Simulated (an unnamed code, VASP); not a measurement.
# LiC in two plane-wave programs, part 2 of 2

Aim: how closely do two programs agree when they are given the same cell, functional and k mesh?  The cell comes out of the VASP series on this material, whose earlier steps may have relaxed, scaled or displaced it; both programs get it as it stands.

VASP 6.6.1 and the unnamed code.

So far. Step 4 (Differences): The walks stopped with 0.03 GPa left in the unnamed code and -0.01 GPa in VASP; each walk ends within a tolerance, so the volume difference is uncertain by about these residues over the bulk modulus, most in soft cells.

## Step 5: VASP: relaxation of cell and atoms, PBEsol with D3(BJ)

Level of this step: PBEsol with D3(BJ); plane waves and PAW (C, Li_sv) (VASP).

The relaxed volume is the usual yardstick between codes: its relative difference is about their pressure difference at one cell divided by the bulk modulus. The cell compared in this pair holds 43.28 Å³, against 42.89 Å³ for the pair before.

Input file INCAR:

```
SYSTEM = LiC
PREC = Accurate
ENCUT = 650
EDIFF = 1E-06
NELM = 100
ISMEAR = 0
SIGMA = 0.03
LREAL = .FALSE.
ALGO = Normal
GGA = PS
IVDW = 12
NBANDS = 13
LORBIT = 11
LWAVE = .FALSE.
LCHARG = .FALSE.
KPAR = 4
IBRION = 2
NSW = 50
ISIF = 3
EDIFFG = -0.004
```

Input file POSCAR:

```
LiC
1.0
   -1.7474351383      2.3787355863      2.6030367441
    1.7474351383     -2.3787355863      2.6030367441
    1.7474351383      2.3787355863     -2.6030367441
C Li
2 2
Direct
    0.8678799305      0.0000000000      0.8678799305
    0.1321200695      0.0000000000      0.1321200695
    0.2611101578      0.7611101578      0.5000000000
    0.7388898422      0.2388898422      0.5000000000
```

Input file KPOINTS:

```
Automatic mesh
0
Gamma
8 8 8
0 0 0
```

Potentials, in the order of the species: C and Li_sv (PBE family, release 64).

The run is started by

```
$ mpirun -np 4 vasp_std
```

Numbers of over 12 decimals in the logs are rounded to 6 here.

The program printed:

```text
[banner, memory and clock lines left out]
running    4 mpi-ranks, on    1 nodes
[...]
|                                                                             |
|               ----> ADVICE to this user running VASP <----                  |
|                                                                             |
|     You enforced a specific xc type in the INCAR file but a different       |
|     [... a line on the potential file left out ...]
|     I HOPE YOU KNOW WHAT YOU ARE DOING!                                     |
|                                                                             |

 LDA part: xc-table for (Slater+PW92), standard interpolation
 POSCAR, INCAR and KPOINTS ok, starting setup
[...]
entering main loop
       N       E                     dE             d eps       ncg     rms          rms(c)
DAV:   1     0.462187852234E+02    0.46219E+02   -0.70698E+03  2470   0.124E+03
DAV:   2    -0.175275571664E+02   -0.63746E+02   -0.60134E+02  3077   0.241E+02
DAV:   3    -0.251228349793E+02   -0.75953E+01   -0.75531E+01  4747   0.552E+01
DAV:   4    -0.252727372765E+02   -0.14990E+00   -0.14984E+00  3194   0.105E+01
[...]
DAV:  11    -0.229365952231E+02   -0.16508E-04   -0.18753E-04  3365   0.102E-01    0.146E-02
DAV:  12    -0.229365963312E+02   -0.11081E-05   -0.11750E-05  3590   0.271E-02    0.418E-03
DAV:  13    -0.229365970103E+02   -0.67913E-06   -0.21093E-06  3095   0.108E-02
   1 F= -.23522151E+02 E0= -.23522151E+02  d E =-.235222E+02
[...]
reached required accuracy - stopping structural energy minimisation
```

Hardware: 4 MPI ranks of Intel Xeon 6975P-C (Granite Rapids), shared host.

From OUTCAR (step 5):

```text
 Edisp (eV)   -0.58555

  Total      -0.00489     0.00886    -0.00325    -0.00000     0.00000     0.00000
  in kB      -0.18091     0.32811    -0.12020    -0.00000     0.00000     0.00000
  external pressure =        0.01 kB  Pullay stress =        0.00 kB

 POSITION                                       TOTAL-FORCE (eV/Angst)
 -----------------------------------------------------------------------------------
      0.00000      4.12891      0.00000        -0.000000     -0.003559     -0.000000
      0.00000      0.62856      0.00000        -0.000000      0.003559      0.000000
      1.74744      0.00000      1.35936         0.000000     -0.000000      0.001374
      0.00000      2.37874      1.24368         0.000000     -0.000000     -0.001374
 -----------------------------------------------------------------------------------
    total drift:                               -0.000000     -0.000000      0.000000

  FREE ENERGIE OF THE ION-ELECTRON SYSTEM (eV)
  ---------------------------------------------------
  free  energy   TOTEN  =       -23.5221513956 eV

  energy  without entropy=      -23.5221513956  energy(sigma->0) =      -23.52215140

[... 2 parts as in an earlier step ...]

[... 2 further parts left out ...]
[key lines of the parts left out:]
E-fermi :   0.4759
```

## Step 6: unnamed code: relaxation of cell and atoms, PBEsol with D3(BJ)

The same cell, functional, mesh and smearing now go to the unnamed code, which takes its cutoff from its data sets.

The cell comes out of the VASP series on this material, whose earlier steps may have relaxed, scaled or displaced it; both programs get it as it stands.

Input file input.yaml:

```yaml
crystal:
  lattice:
    - [-1.7474351383, 2.3787355863, 2.6030367441]
    - [1.7474351383, -2.3787355863, 2.6030367441]
    - [1.7474351383, 2.3787355863, -2.6030367441]
  atoms:
    - { symbol: C, position: [0.8678799305, 0.0, 0.8678799305] }
    - { symbol: C, position: [0.1321200695, 0.0, 0.1321200695] }
    - { symbol: Li, position: [0.2611101578, 0.7611101578, 0.5] }
    - { symbol: Li, position: [0.7388898422, 0.2388898422, 0.5] }
hamiltonian:
  xc: pbesol
  pseudopotentials: { kind: paw }
  dispersion: d3bj
kpoints:
  mp_grid: { grid: [8, 8, 8] }
scf:
  occupations: { method: gaussian, width: 0.03 }
relax:
  f_tol: 0.01
  max_steps: 60
  cell: { stress_tol: 0.05 }
output:
  forces: true
  stress: true
  write_density: true
  write_potential: true
  elf: true
  volumetric_format: npy
```

The run is started by

```
$ dft run input.yaml --threads 4 --pin off --max-ram 9216MiB --backend cpu --events-out ev --progress --plain --runs-dir out
```

The program printed:

```text
[...]
Crystal: 4 atoms, lattice volume = 43.280 Å³
Basis set: ecut = 420 eV, 847 PW (Γ), exchange–correlation on 54×54×54 points (8 copies of the dense FFT grid, shifted against one another)
Bands: 11, of which v1, the nominal top of the filled ones, is band 7 counted from 1 (6 counted from 0)
Symmetry: 8 space group operations
[...]
k-points: 95 of 512
[...]
--- Relaxed structure (3 steps of the walk, 3 accepted, 1 SCFs on fresh bases) ---
[...]
cell:  # Å, volume = 43.3988 Å³
    - [-1.750232, 2.379537, 2.605129]
    - [1.750232, -2.379537, 2.605129]
    - [1.750232, 2.379537, -2.605129]
  atoms:
    - { symbol: C, position: [0.868139, 0, 0.868139] }
    - { symbol: C, position: [0.131861, 0, 0.131861] }
    - { symbol: Li, position: [0.261269, 0.761269, 0.500000] }
    - { symbol: Li, position: [0.738731, 0.238731, 0.5] }
[key lines of the parts left out:]
SCF converged after 8 iterations
Free energy (F): -899.687890 eV
Fermi energy:    3.024691 eV
P = ⅓ Tr σ = 0.0237 GPa (0.237 kbar)
```

It took 2.6 s on 4 threads of Intel Xeon Platinum 8375C at 2.90GHz (Ice Lake), shared host; peak memory 0.44 GiB; 8.7 s of CPU time.

## Step 7: Side by side

What differs besides the data sets and the points named for the pairs above, as far as they apply: the unnamed code makes its cores anew for this functional, VASP keeps those of its PBE data sets; VASP leaves aspherical gradient terms in its spheres out (LASPH is not set), the unnamed code keeps them. Total energies have different zeros and are not compared.

Compared:

```
                                         quantity  unnamed  VASP  difference
                                      volume (Å³)   43.40  43.28     +0.27 %
edge a after relaxation, in the typed setting (Å)   3.939  3.935     +0.08 %
```

The walks stopped with 0.02 GPa left in the unnamed code and 0.00 GPa in VASP; each walk ends within a tolerance, so the volume difference is uncertain by about these residues over the bulk modulus, most in soft cells.

## Step 8: Outcome

* difference in volume (relaxation of cell and atoms, LDA): 0.45 %
* difference in volume (relaxation of cell and atoms, PBEsol with D3(BJ)): 0.27 %

In words: The difference in volume is 0.45 % (relaxation of cell and atoms, LDA), within the 1.2 % picked in this series as the mark of a large difference, as far as the stopping tolerances let one tell. Differences of this kind measure data sets and numerical settings, not the functional's error against experiment.

[Lines on the potential files, build, host, timing and source positions are cut from VASP's logs without a mark.]

[Logs are printed without paths, hosts, clocks, repeated set-up lines and the standing remarks that a program may print on its own settings, such as how far it seeks lower states.]

[Hosts, paths, dates, database ids (printed as entryN), source tags and the programs' standing remarks are cut or masked in the printed files.]
